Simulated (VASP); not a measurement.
# LaMg3 (P4/mmm) in VASP: single point with PBEsol

Aim: the single point of LaMg3 with PBEsol.

Program: VASP 6.6.1. These are calculated values, not measurements. Logs are shortened: lines on timing, memory, paths and dates and some standing lists are left out, and cuts for length are marked.

## 1. The structure

Symmetry: P4/mmm, No. 123, tetragonal system. The conventional cell has a = 4.753 Å, b = 4.753 Å, c = 4.967 Å, α = 90.00°, β = 90.00°, γ = 90.00°. La (site symmetry 4/mmm) has 12 Mg at 3.36 to 3.44 Å as nearest neighbours. Around Mg (site symmetry mmm) lie 8 Mg at 3.36 to 3.44 Å and 4 La at 3.44 Å. Mg (site symmetry 4/mmm) has 4 La at 3.36 Å and 8 Mg at 3.44 Å as nearest neighbours.

The cell comes from a database or a generator and needn't be the stable form of this composition.

## 2. Single point, PBEsol

The input, INCAR:

```
ALGO     = Normal         # electronic algorithm
EDIFF    = 1E-7           # SCF threshold, eV
ENCUT    = 520            # plane-wave cutoff, eV
GGA      = PS             # functional
ISIF     = 2              # what is computed and relaxed
ISMEAR   = 0              # smearing method
LASPH    = True           # aspherical terms in the spheres
LCHARG   = True           # write CHGCAR
LELF     = True           # ELF
LREAL    = False          # projectors in reciprocal space
LVHAR    = True         
LWAVE    = False          # write WAVECAR
NBANDS   = 16             # bands
NELM     = 100            # most SCF steps
PREC     = Accurate       # precision mode
SIGMA    = 0.1            # smearing width, eV
```

The input, KPOINTS:

```
k-points
0
Gamma
  4 4 4
```

The input, POSCAR:

```
LaMg3
1.0
    4.7526530000      0.0000000000      0.0000000000
    0.0000000000      4.7526530000      0.0000000000
    0.0000000000      0.0000000000      4.9668650000
La Mg
1 3
Direct
    0.0000000000      0.0000000000      0.0000000000
    0.5000000000      0.0000000000      0.5000000000
    0.5000000000      0.5000000000      0.0000000000
    0.0000000000      0.5000000000      0.5000000000
```

Potentials or basis: VASP PAW PBE potentials, release 64 (La, Mg).

The run is started by

```
> cat potpaw_PBE.64/La/POTCAR potpaw_PBE.64/Mg/POTCAR > POTCAR
> mpirun -np 1 vasp_std > vasp.out
```

OUTCAR:

```text
EDIFF = 1E-7
   ENCUT = 520
   GGA = PS
   ISIF = 2
   ISMEAR = 0
   LASPH = True
   LREAL = False
   NELM = 100
   PREC = Accurate

 ion  position               nearest neighbor table
   1  0.000  0.000  0.000-   3 3.36   3 3.36   3 3.36   3 3.36   4 3.44   2 3.44   4 3.44   4 3.44
                             2 3.44   4 3.44   2 3.44   2 3.44
   2  0.500  0.000  0.500-   4 3.36   4 3.36   4 3.36   4 3.36   3 3.44   3 3.44   3 3.44   3 3.44
                             1 3.44   1 3.44   1 3.44   1 3.44
   3  0.500  0.500  0.000-   1 3.36   1 3.36   1 3.36   1 3.36   4 3.44   2 3.44   2 3.44   2 3.44
                             4 3.44   4 3.44   4 3.44   2 3.44
   4  0.000  0.500  0.500-   2 3.36   2 3.36   2 3.36   2 3.36   3 3.44   1 3.44   1 3.44   1 3.44
                             3 3.44   3 3.44   3 3.44   1 3.44

  LATTYP: Found a simple tetragonal cell.
 ALAT       =     4.7526530000
 C/A-ratio  =     1.0450720892

  Lattice vectors:

 A1 = (   4.7526530000,   0.0000000000,   0.0000000000)
 A2 = (   0.0000000000,   4.7526530000,   0.0000000000)
 A3 = (   0.0000000000,   0.0000000000,   4.9668650000)

Analysis of symmetry for initial positions (statically):
=====================================================================
 Subroutine PRICEL returns:
 Original cell was already a primitive cell.

 Routine SETGRP: Setting up the symmetry group for a
 simple tetragonal supercell.

 Subroutine GETGRP returns: Found 16 space group operations
 (whereof 16 operations were pure point group operations)
 out of a pool of 16 trial point group operations.

The static configuration has the point symmetry D_4h.

Analysis of symmetry for dynamics (positions and initial velocities):
=====================================================================
 Subroutine PRICEL returns:
 Original cell was already a primitive cell.

 Routine SETGRP: Setting up the symmetry group for a
 simple tetragonal supercell.

 Subroutine GETGRP returns: Found 16 space group operations
 (whereof 16 operations were pure point group operations)
 out of a pool of 16 trial point group operations.

The dynamic configuration has the point symmetry D_4h.

 Subroutine INISYM returns: Found 16 space group operations
 (whereof 16 operations are pure point group operations),
 and found     1 'primitive' translations

----------------------------------------------------------------------------------------

                                     Primitive cell

  volume of cell :     112.1901

  direct lattice vectors                    reciprocal lattice vectors
     4.752653000  0.000000000  0.000000000     0.210408797  0.000000000  0.000000000
     0.000000000  4.752653000  0.000000000     0.000000000  0.210408797  0.000000000
     0.000000000  0.000000000  4.966865000     0.000000000  0.000000000  0.201334242

  length of vectors
     4.752653000  4.752653000  4.966865000     0.210408797  0.210408797  0.201334242

  position of ions in fractional coordinates (direct lattice)
     0.000000000  0.000000000  0.000000000
     0.500000000  0.000000000  0.500000000
     0.500000000  0.500000000  0.000000000
     0.000000000  0.500000000  0.500000000

  ion indices of the primitive-cell ions
   primitive index   ion index
                 1           1
                 2           2
                 3           3
                 4           4

----------------------------------------------------------------------------------------

 KPOINTS: k-points

Automatic generation of k-mesh.
 Grid dimensions read from file:
 generate k-points for:    4    4    4

 Generating k-lattice:

  Cartesian coordinates                     Fractional coordinates (reciprocal lattice)
     0.052602199  0.000000000  0.000000000     0.250000000  0.000000000  0.000000000
     0.000000000  0.052602199  0.000000000     0.000000000  0.250000000  0.000000000
     0.000000000  0.000000000  0.050333561     0.000000000  0.000000000  0.250000000

  Length of vectors
     0.052602199  0.052602199  0.050333561

  Shift w.r.t. Gamma in fractional coordinates (k-lattice)
     0.000000000  0.000000000  0.000000000

 Subroutine IBZKPT returns following result:
 ===========================================

 Found     18 irreducible k-points:

 Following reciprocal coordinates:
            Coordinates               Weight
  0.000000  0.000000  0.000000      1.000000
  0.250000  0.000000  0.000000      4.000000
  0.500000  0.000000  0.000000      2.000000
  0.250000  0.250000  0.000000      4.000000
  0.500000  0.250000  0.000000      4.000000
  0.500000  0.500000  0.000000      1.000000
[... 10 lines left out ...]
  0.500000  0.250000  0.500000      4.000000
  0.500000  0.500000  0.500000      1.000000
   k-points           NKPTS =     18   k-points in BZ     NKDIM =     18   number of bands    NBANDS=     16
   number of dos      NEDOS =    301   number of ions     NIONS =      4
   total plane-waves  NPLWV =  51840
   dimension x,y,z NGX =    36 NGY =   36 NGZ =   40
   dimension x,y,z NGXF=    72 NGYF=   72 NGZF=   80
   ions per type =               1   3
   NGX,Y,Z   is equivalent  to a cutoff of  12.59, 12.59, 13.39 a.u.
   NGXF,Y,Z  is equivalent  to a cutoff of  25.19, 25.19, 26.78 a.u.
 SYSTEM =  unknown system
   PREC   = accura    normal or accurate (medium, high low for compatibility)
   ISTART =      0    job   : 0-new  1-cont  2-samecut
   ICHARG =      2    charge: 1-file 2-atom 10-const
   ISPIN  =      1    spin polarized calculation?
   LNONCOLLINEAR =      F non collinear calculations
   LSORBIT =      F    spin-orbit coupling
   LASPH  =      T    aspherical Exc in radial PAW
   ENCUT  =  520.0 eV  38.22 Ry    6.18 a.u.   8.84  8.84  9.24*2*pi/ulx,y,z
   NELM   =    100;   NELMIN=  2; NELMDL= -5     # of ELM steps
   EDIFF  = 0.1E-06   stopping-criterion for ELM
   LREAL  =      F    real-space projection
   EDIFFG = 0.1E-05   stopping-criterion for IOM
   NSW    =      0    number of steps for IOM
   IBRION =     -1    ionic relax: 0-MD 1-quasi-New 2-CG
   NFREE  =      0    steps in history (QN), initial steepest desc. (CG)
   ISIF   =      2    stress and relaxation
   ISYM   =      2    0-nonsym 1-usesym 2-fastsym
   POTIM  = 0.5000    time-step for ionic-motion
   TEBEG  =    0.0;   TEEND  =   0.0 temperature during run
   PSTRESS=    0.0 pullay stress
   NELECT =      17.0000    total number of electrons
   NUPDOWN=      -1.0000    fix difference up-down
   EMIN   =  10.00;   EMAX   =-10.00  energy-range for DOS
   EFERMI =   0.00;   METHOD = LEGACY
   ISMEAR =     0;   SIGMA  =   0.10  broadening in eV -4-tet -1-fermi 0-gaus
   EFERMI_NEDOS =   21; number of points for ismear=-14 and -15
   IALGO  =     38    algorithm
   IMIX   =      4    mixing-type and parameters
     AMIX     =   0.40;   BMIX     =  1.00
     AMIX_MAG =   1.60;   BMIX_MAG =  1.00
  volume/ion in A,a.u.               =      28.05       189.27
  Fermi-wavevector in a.u.,A,eV,Ry     =   0.872783  1.649321 10.364240  0.761750
  Thomas-Fermi vector in A             =   1.992081
   LORBIT       =      0    0 simple, 1 ext, 2 COOP (PROOUT), +10 PAW based schemes
   GGA     = PS    functional components
   LHFCALC =     F    Hartree Fock is set to
   AEXX    =    0.0000 exact exchange contribution
   IVDW    =     0    specifies the selected vdW correction
   LEPSILON=     F    determine dielectric tensor
   LRPA    =     F    only Hartree local field effects (RPA)
 non-spin polarized calculation
 Gauss-broadening in eV      SIGMA  =   0.10
  energy-cutoff  :      520.00
  volume of cell :      112.19
 maximum number of plane-waves:      3064
 NGX is ok and might be reduce to    36
   NGX = 17   NGY = 17   NGZ = 19

 number of electron      16.9999999 magnetization

 Free energy of the ion-electron system (eV)
  ---------------------------------------------------
  ext. energy  EPLUGINS =         0.00000000
  ---------------------------------------------------
  free energy    TOTEN  =       -10.59835083 eV

  energy without entropy =      -10.57828722  energy(sigma->0) =      -10.58831902

 E-fermi :   3.7773     XC(G=0):  -8.7316

 val. band max:        3.7321959855   @ k =   0.5000   0.5000   0.2500
 cond. band min:       3.7863169816   @ k =   0.2500   0.2500   0.0000
 fundamental gap:      0.0541209961
 Fermi energy:         3.7772834940

 k-point     1 :       0.0000    0.0000    0.0000
  band No.  band energies     occupation
      1     -28.9481      2.00000
      2     -12.6418      2.00000
      3     -12.6254      2.00000
      4     -12.6254      2.00000
      5      -1.7174      2.00000
      6       2.5177      2.00000
[... 8 lines left out ...]
     15       5.5226      0.00000
     16       5.6309      0.00000

 k-point     2 :       0.2500    0.0000    0.0000
  band No.  band energies     occupation
      1     -28.9463      2.00000
      2     -12.6794      2.00000
      3     -12.6371      2.00000
      4     -12.6210      2.00000
      5      -1.2243      2.00000
      6       1.8568      2.00000
[... 8 lines left out ...]
     15       5.7576      0.00000
     16       5.7612      0.00000

 k-point     3 :       0.5000    0.0000    0.0000
  band No.  band energies     occupation
      1     -28.9445      2.00000
      2     -12.7323      2.00000
      3     -12.6324      2.00000
      4     -12.6166      2.00000
      5       0.0640      2.00000
      6       0.1350      2.00000
[... 8 lines left out ...]
     15       5.7762      0.00000
     16       5.7810      0.00000
[... 248 lines left out ...]
 k-point    17 :       0.5000    0.2500    0.5000
  band No.  band energies     occupation
      1     -28.9410      2.00000
      2     -12.7138      2.00000
      3     -12.6919      2.00000
      4     -12.6591      2.00000
      5       0.7753      2.00000
      6       1.6828      2.00000
[... 8 lines left out ...]
     15       5.7231      0.00000
     16       5.7627      0.00000

 k-point    18 :       0.5000    0.5000    0.5000
  band No.  band energies     occupation
      1     -28.9394      2.00000
      2     -12.7060      2.00000
      3     -12.7060      2.00000
      4     -12.6847      2.00000
      5       1.4890      2.00000
      6       1.5712      2.00000
[... 8 lines left out ...]
     15       5.7666      0.00000
     16       5.7666      0.00000

------------------------ aborting loop because EDIFF is reached ----------------------------------------

  FORCE on cell =-STRESS in cart. coord.  units (eV):
  Direction    XX          YY          ZZ          XY          YZ          ZX
  --------------------------------------------------------------------------------------
  -------------------------------------------------------------------------------------
  Total       -0.8878165     -0.8878165     -0.3102709      0.0000000     -0.0000000      0.0000000
  in kB      -12.6788307    -12.6788307     -4.4309519      0.0000000     -0.0000000      0.0000000
  external PRESSURE =      -9.9295378 kB  Pullay stress =       0.0000000 kB

 VOLUME and BASIS-vectors are now :
 -----------------------------------------------------------------------------
  energy-cutoff  :      520.00
  volume of cell :      112.19
      direct lattice vectors                 reciprocal lattice vectors
     4.752653000  0.000000000  0.000000000     0.210408797  0.000000000  0.000000000
     0.000000000  4.752653000  0.000000000     0.000000000  0.210408797  0.000000000
     0.000000000  0.000000000  4.966865000     0.000000000  0.000000000  0.201334242

 POSITION                                       TOTAL-FORCE (eV/Angst)
 -----------------------------------------------------------------------------------
      0.00000      0.00000      0.00000         0.000000      0.000000      0.000000
      2.37633      0.00000      2.48343         0.000000      0.000000      0.000000
      2.37633      2.37633      0.00000         0.000000      0.000000      0.000000
      0.00000      2.37633      2.48343         0.000000      0.000000      0.000000
 -----------------------------------------------------------------------------------
    total drift:                               -0.000000     -0.000000     -0.000000

  FREE ENERGIE OF THE ION-ELECTRON SYSTEM (eV)
  ---------------------------------------------------
  free  energy   TOTEN  =       -10.5983508272 eV

  energy  without entropy=      -10.5782872179  energy(sigma->0) =      -10.58831902
```

It took 46 s on 1 thread of AMD EPYC 7R43 (Zen 3), shared host; peak memory 0.19 GiB.

What came out:

- Free energy: -10.5984 eV
- Pressure: -1.0 GPa
- Band gap on the k mesh: none (metal or under the smearing width)

Caveat: the PAW data sets were made with another functional, which shifts forces and pressure a little.
